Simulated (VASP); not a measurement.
# Zn3CdSe4 in VASP: a series of runs

Zn3CdSe4 is run at these levels: PBEsol+D3(BJ); tasks: single point, molecular dynamics.

All numbers are computed with VASP 6.6.1; they aren't measurements. Logs are shortened: lines on timing, memory, paths and dates and some standing lists are left out, and cuts for length are marked.

## Step 1: The cell of the first run

The typed cell holds 8 atoms: a = 5.781 Å, b = 5.781 Å, c = 5.781 Å, α = 90.00°, β = 90.00°, γ = 90.00°.

## Step 2: Single point, PBEsol+D3(BJ)

Contents of INCAR:

```
SYSTEM = Zn3CdSe4
PREC = Accurate
ENCUT = 400
EDIFF = 1E-6
ISMEAR = 0
SIGMA = 0.05
LREAL = .False.
LASPH = .True.
NELM = 120
ALGO = Normal
ISIF = 2
LWAVE = .False.
LCHARG = .False.
GGA = PS
IVDW = 12
NBANDS = 46
GGA_COMPAT = .False.
```

Contents of KPOINTS:

```
regular mesh
0
Gamma
  1 1 1
  0 0 0
```

Contents of POSCAR:

```
Zn3CdSe4
1.0
    5.7811260000      0.0000000000      0.0000000000
    0.0000000000      5.7811260000      0.0000000000
    0.0000000000      0.0000000000      5.7811260000
Zn Cd Se
3 1 4
Direct
    0.0004450690      0.5005587147      0.5016948255
    0.4959552862      0.5004030357     -0.0025157729
    0.5038297038      0.0029452740      0.4980827264
   -0.0032583618     -0.0018361475      0.0004272524
    0.7390774738      0.7382266015      0.2573676824
    0.7383656748      0.2631442387      0.7406871948
    0.2654635100      0.7350706419      0.7411608050
    0.2615410908      0.2629377045      0.2624429912
```

Potentials or basis: VASP PAW PBE potentials, release 64 (Zn, Cd, Se).

Run with:

```bash
$ cat potpaw_PBE.64/Zn/POTCAR potpaw_PBE.64/Cd/POTCAR potpaw_PBE.64/Se/POTCAR > POTCAR
$ mpirun -np 1 vasp_gam > vasp.out
```

OUTCAR:

```text
SYSTEM = Zn3CdSe4
   PREC = Accurate
   ENCUT = 400
   EDIFF = 1E-6
   ISMEAR = 0
   LREAL = .False.
   LASPH = .True.
   NELM = 120
   ISIF = 2
   GGA = PS
   IVDW = 12
 IVDW          = 12

 ion  position               nearest neighbor table
   1  0.000  0.501  0.502-   8 2.47   6 2.47   7 2.47   5 2.48
   2  0.496  0.500  0.997-   7 2.41   6 2.46   8 2.46   5 2.47
   3  0.504  0.003  0.498-   6 2.46   8 2.47   5 2.48   7 2.50
   4  0.997  0.998  0.000-   5 2.59   6 2.61   7 2.64   8 2.64
   5  0.739  0.738  0.257-   2 2.47   3 2.48   1 2.48   4 2.59
   6  0.738  0.263  0.741-   2 2.46   3 2.46   1 2.47   4 2.61
   7  0.265  0.735  0.741-   2 2.41   1 2.47   3 2.50   4 2.64
   8  0.262  0.263  0.262-   2 2.46   3 2.47   1 2.47   4 2.64

  LATTYP: Found a simple cubic cell.
 ALAT       =     5.7811260000

  Lattice vectors:

 A1 = (   5.7811260000,   0.0000000000,   0.0000000000)
 A2 = (   0.0000000000,   5.7811260000,   0.0000000000)
 A3 = (   0.0000000000,   0.0000000000,   5.7811260000)

Analysis of symmetry for initial positions (statically):
=====================================================================
 Subroutine PRICEL returns:
 Original cell was already a primitive cell.

 Routine SETGRP: Setting up the symmetry group for a
 simple cubic supercell.

 Subroutine GETGRP returns: Found  1 space group operations
 (whereof  1 operations were pure point group operations)
 out of a pool of 48 trial point group operations.

The static configuration has the point symmetry C_1 .

Analysis of symmetry for dynamics (positions and initial velocities):
=====================================================================
 Subroutine PRICEL returns:
 Original cell was already a primitive cell.

 Routine SETGRP: Setting up the symmetry group for a
 simple cubic supercell.

 Subroutine GETGRP returns: Found  1 space group operations
 (whereof  1 operations were pure point group operations)
 out of a pool of 48 trial point group operations.

The dynamic configuration has the point symmetry C_1 .

 Subroutine INISYM returns: Found  1 space group operations
 (whereof  1 operations are pure point group operations),
 and found     1 'primitive' translations

----------------------------------------------------------------------------------------

                                     Primitive cell

  volume of cell :     193.2134

  direct lattice vectors                    reciprocal lattice vectors
     5.781126000  0.000000000  0.000000000     0.172976683  0.000000000  0.000000000
     0.000000000  5.781126000  0.000000000     0.000000000  0.172976683  0.000000000
     0.000000000  0.000000000  5.781126000     0.000000000  0.000000000  0.172976683

  length of vectors
     5.781126000  5.781126000  5.781126000     0.172976683  0.172976683  0.172976683

  position of ions in fractional coordinates (direct lattice)
     0.000445069  0.500558715  0.501694826
     0.495955286  0.500403036  0.997484227
     0.503829704  0.002945274  0.498082726
     0.996741638  0.998163852  0.000427252
     0.739077474  0.738226602  0.257367682
     0.738365675  0.263144239  0.740687195
     0.265463510  0.735070642  0.741160805
     0.261541091  0.262937704  0.262442991

  ion indices of the primitive-cell ions
   primitive index   ion index
                 1           1
                 2           2
                 3           3
                 4           4
                 5           5
                 6           6
                 7           7
                 8           8

----------------------------------------------------------------------------------------

 KPOINTS: regular mesh

Automatic generation of k-mesh.
 Grid dimensions read from file:
 generate k-points for:    1    1    1

 Generating k-lattice:

  Cartesian coordinates                     Fractional coordinates (reciprocal lattice)
     0.172976683  0.000000000  0.000000000     1.000000000  0.000000000  0.000000000
     0.000000000  0.172976683  0.000000000     0.000000000  1.000000000  0.000000000
     0.000000000  0.000000000  0.172976683     0.000000000  0.000000000  1.000000000

  Length of vectors
     0.172976683  0.172976683  0.172976683

  Shift w.r.t. Gamma in fractional coordinates (k-lattice)
     0.000000000  0.000000000  0.000000000

 Subroutine IBZKPT returns following result:
 ===========================================

 Found      1 irreducible k-points:

 Following reciprocal coordinates:
            Coordinates               Weight
  0.000000  0.000000  0.000000      1.000000
   k-points           NKPTS =      1   k-points in BZ     NKDIM =      1   number of bands    NBANDS=     46
   number of dos      NEDOS =    301   number of ions     NIONS =      8
   total plane-waves  NPLWV =  64000
   dimension x,y,z NGX =    40 NGY =   40 NGZ =   40
   dimension x,y,z NGXF=    80 NGYF=   80 NGZF=   80
   ions per type =               3   1   4
   NGX,Y,Z   is equivalent  to a cutoff of  11.50, 11.50, 11.50 a.u.
   NGXF,Y,Z  is equivalent  to a cutoff of  23.01, 23.01, 23.01 a.u.
 SYSTEM =  Zn3CdSe4
   PREC   = accura    normal or accurate (medium, high low for compatibility)
   ISTART =      0    job   : 0-new  1-cont  2-samecut
   ICHARG =      2    charge: 1-file 2-atom 10-const
   ISPIN  =      1    spin polarized calculation?
   LNONCOLLINEAR =      F non collinear calculations
   LSORBIT =      F    spin-orbit coupling
   LASPH  =      T    aspherical Exc in radial PAW
   ENCUT  =  400.0 eV  29.40 Ry    5.42 a.u.   9.43  9.43  9.43*2*pi/ulx,y,z
   NELM   =    120;   NELMIN=  2; NELMDL= -5     # of ELM steps
   EDIFF  = 0.1E-05   stopping-criterion for ELM
   LREAL  =      F    real-space projection
   EDIFFG = 0.1E-04   stopping-criterion for IOM
   NSW    =      0    number of steps for IOM
   IBRION =     -1    ionic relax: 0-MD 1-quasi-New 2-CG
   NFREE  =      0    steps in history (QN), initial steepest desc. (CG)
   ISIF   =      2    stress and relaxation
   ISYM   =      2    0-nonsym 1-usesym 2-fastsym
   POTIM  = 0.5000    time-step for ionic-motion
   TEBEG  =    0.0;   TEEND  =   0.0 temperature during run
   PSTRESS=    0.0 pullay stress
   NELECT =      72.0000    total number of electrons
   NUPDOWN=      -1.0000    fix difference up-down
   EMIN   =  10.00;   EMAX   =-10.00  energy-range for DOS
   EFERMI =   0.00;   METHOD = LEGACY
   ISMEAR =     0;   SIGMA  =   0.05  broadening in eV -4-tet -1-fermi 0-gaus
   EFERMI_NEDOS =   21; number of points for ismear=-14 and -15
   IALGO  =     38    algorithm
   IMIX   =      4    mixing-type and parameters
     AMIX     =   0.40;   BMIX     =  1.00
     AMIX_MAG =   1.60;   BMIX_MAG =  1.00
  volume/ion in A,a.u.               =      24.15       162.98
  Fermi-wavevector in a.u.,A,eV,Ry     =   1.178076  2.226240 18.883016  1.387863
  Thomas-Fermi vector in A             =   2.314411
   LORBIT       =      0    0 simple, 1 ext, 2 COOP (PROOUT), +10 PAW based schemes
   GGA     = PS    functional components
   LHFCALC =     F    Hartree Fock is set to
   AEXX    =    0.0000 exact exchange contribution
   IVDW    =    12    specifies the selected vdW correction
   LEPSILON=     F    determine dielectric tensor
   LRPA    =     F    only Hartree local field effects (RPA)
 non-spin polarized calculation
 Gauss-broadening in eV      SIGMA  =   0.05
  energy-cutoff  :      400.00
  volume of cell :      193.21
 maximum number of plane-waves:      1716
 NGX is ok and might be reduce to    40
   NGX = 19   NGY = 19   NGZ = 19

 number of electron      72.0000037 magnetization

 Free energy of the ion-electron system (eV)
  ---------------------------------------------------
  ext. energy  EPLUGINS =         0.00000000
  ---------------------------------------------------
  free energy    TOTEN  =       -20.99493477 eV

  energy without entropy =      -20.99493477  energy(sigma->0) =      -20.99493477

 E-fermi :   1.8924     XC(G=0):  -9.2177

 val. band max:        1.6096986337   @ k =   0.0000   0.0000   0.0000
 cond. band min:       2.3902605699   @ k =   0.0000   0.0000   0.0000
 fundamental gap:      0.7805619362
 Fermi energy:         1.8924377014

 k-point     1 :       0.0000    0.0000    0.0000
  band No.  band energies     occupation
      1     -11.4333      2.00000
      2     -10.5016      2.00000
      3     -10.4811      2.00000
      4     -10.4582      2.00000
      5      -6.5991      2.00000
      6      -6.5942      2.00000
[... 38 lines left out ...]
     45       7.1485      0.00000
     46       7.1635      0.00000

------------------------ aborting loop because EDIFF is reached ----------------------------------------

 Edisp (eV)   -2.28872

 E8    (eV) :    -1.4731

  FORCE on cell =-STRESS in cart. coord.  units (eV):
  Direction    XX          YY          ZZ          XY          YZ          ZX
  --------------------------------------------------------------------------------------
  -------------------------------------------------------------------------------------
  Total       1.79300     1.76701     1.91293    -0.05645    -0.21785     0.05024
  in kB      14.86804    14.65255    15.86252    -0.46814    -1.80646     0.41659
  external pressure =       15.13 kB  Pullay stress =        0.00 kB

 VOLUME and BASIS-vectors are now :
 -----------------------------------------------------------------------------
  energy-cutoff  :      400.00
  volume of cell :      193.21
      direct lattice vectors                 reciprocal lattice vectors
     5.781126000  0.000000000  0.000000000     0.172976683  0.000000000  0.000000000
     0.000000000  5.781126000  0.000000000     0.000000000  0.172976683  0.000000000
     0.000000000  0.000000000  5.781126000     0.000000000  0.000000000  0.172976683

 POSITION                                       TOTAL-FORCE (eV/Angst)
 -----------------------------------------------------------------------------------
      0.00257      2.89379      2.90036         0.012279      0.008761     -0.025854
      2.86718      2.89289      5.76658         0.089603     -0.063363      0.135019
      2.91270      0.01703      2.87948        -0.050224     -0.073032      0.024779
      5.76229      5.77051      0.00247         0.197927      0.066301     -0.046891
      4.27270      4.26778      1.48788        -0.323420     -0.299882      0.388401
      4.26859      1.52127      4.28201        -0.241857      0.234488     -0.317626
      1.53468      4.24954      4.28474         0.128194     -0.059476     -0.385543
      1.51200      1.52008      1.51722         0.187499      0.186202      0.227716
 -----------------------------------------------------------------------------------
    total drift:                               -0.002013     -0.003249      0.002673

  FREE ENERGIE OF THE ION-ELECTRON SYSTEM (eV)
  ---------------------------------------------------
  free  energy   TOTEN  =       -23.2836587828 eV

  energy  without entropy=      -23.2836587828  energy(sigma->0) =      -23.28365878
```

Run time: 43 s. Hardware: 1 thread of Intel Xeon 8259CL, shared host; peak memory 0.23 GiB.

Results:

* Free energy: -23.2837 eV
* Pressure: 1.5 GPa
* Largest force: 0.588 eV/Å
* Band gap on the k mesh: 0.78 eV
* Dispersion energy per atom: -0.286 eV

Forces on the atoms (eV/Å):
```
Zn   0.012  0.009 -0.026
Zn   0.090 -0.063  0.135
Zn  -0.050 -0.073  0.025
Cd   0.198  0.066 -0.047
Se  -0.323 -0.300  0.388
Se  -0.242  0.234 -0.318
Se   0.128 -0.059 -0.386
Se   0.187  0.186  0.228
```

Levels at points of the mesh, in eV from the valence-band top:
| k point | band 33 | band 34 | band 35 | band 36 | band 37 | band 38 | band 39 | band 40 |
| --- | --- | --- | --- | --- | --- | --- | --- | --- |
| (0.00, 0.00, 0.00) | -2.12 | -0.04 | -0.02 | 0.00 | 0.78 | 2.74 | 2.77 | 2.79 |

Caveat: the k points lie up to 1.09 Å⁻¹ apart; three body term missing; the PAW data sets were made with another functional, which shifts forces and pressure a little.

## Step 3: Single point, PBEsol+D3(BJ)

Contents of INCAR:

```
ALGO = Normal
EDIFF = 1E-6
ENCUT = 400
GGA = PS
GGA_COMPAT = F
ISIF = 2
ISMEAR = 0
IVDW = 12
LASPH = T
LCHARG = T
LELF = T
LREAL = F
LVHAR = T
LWAVE = F
NBANDS = 46
NELM = 120
PREC = Accurate
SIGMA = 0.05
```

Contents of KPOINTS:

```
k-points
0
Gamma
  1 1 1
```

Contents of POSCAR:

```
Zn3CdSe4
1.0
    5.7811260000      0.0000000000      0.0000000000
    0.0000000000      5.7811260000      0.0000000000
    0.0000000000      0.0000000000      5.7811260000
Zn Cd Se
3 1 4
Direct
    0.0008953273      0.5011203700      0.5033797914
    0.4919474165      0.5007794329     -0.0049765392
    0.5076400341      0.0058623528      0.4961744477
   -0.0064708847     -0.0036567271      0.0008437803
    0.7395507380      0.7378574693      0.2533611964
    0.7381541243      0.2648627620      0.7427720828
    0.2694648067      0.7316247734      0.7436959513
    0.2616415902      0.2644341258      0.2634587103
```

Potentials or basis: VASP PAW PBE potentials, release 64 (Zn, Cd, Se).

Run with:

```bash
$ cat potpaw_PBE.64/Zn/POTCAR potpaw_PBE.64/Cd/POTCAR potpaw_PBE.64/Se/POTCAR > POTCAR
$ mpirun -np 1 vasp_gam > vasp.out
```

Wall time 52 s (1 thread of Intel Xeon 8259CL, shared host); peak memory 0.23 GiB.

It converged, with:

- Free energy: -23.2494 eV
- Pressure: 1.6 GPa
- Largest force: 0.752 eV/Å
- Band gap on the k mesh: 0.76 eV
- Dispersion energy per atom: -0.286 eV

Forces in eV/Å, atoms in the order of the input:
```
Zn   0.027  0.014 -0.047
Zn   0.209 -0.175  0.314
Zn  -0.086 -0.128  0.037
Cd   0.399  0.148 -0.110
Se  -0.401 -0.352  0.530
Se  -0.223  0.207 -0.372
Se  -0.050  0.165 -0.554
Se   0.125  0.120  0.202
```

Stress tensor (GPa, compression positive):
```
 1.55 -0.11  0.12
-0.11  1.52 -0.44
 0.12 -0.44  1.77
```

Levels at points of the mesh, in eV from the valence-band top:
| k point | band 33 | band 34 | band 35 | band 36 | band 37 | band 38 | band 39 | band 40 |
| --- | --- | --- | --- | --- | --- | --- | --- | --- |
| (0.00, 0.00, 0.00) | -2.12 | -0.07 | -0.04 | 0.00 | 0.76 | 2.70 | 2.75 | 2.79 |

Caveat: the k points lie up to 1.09 Å⁻¹ apart; three body term missing; the PAW data sets were made with another functional, which shifts forces and pressure a little.

[end of part 1 of 2]
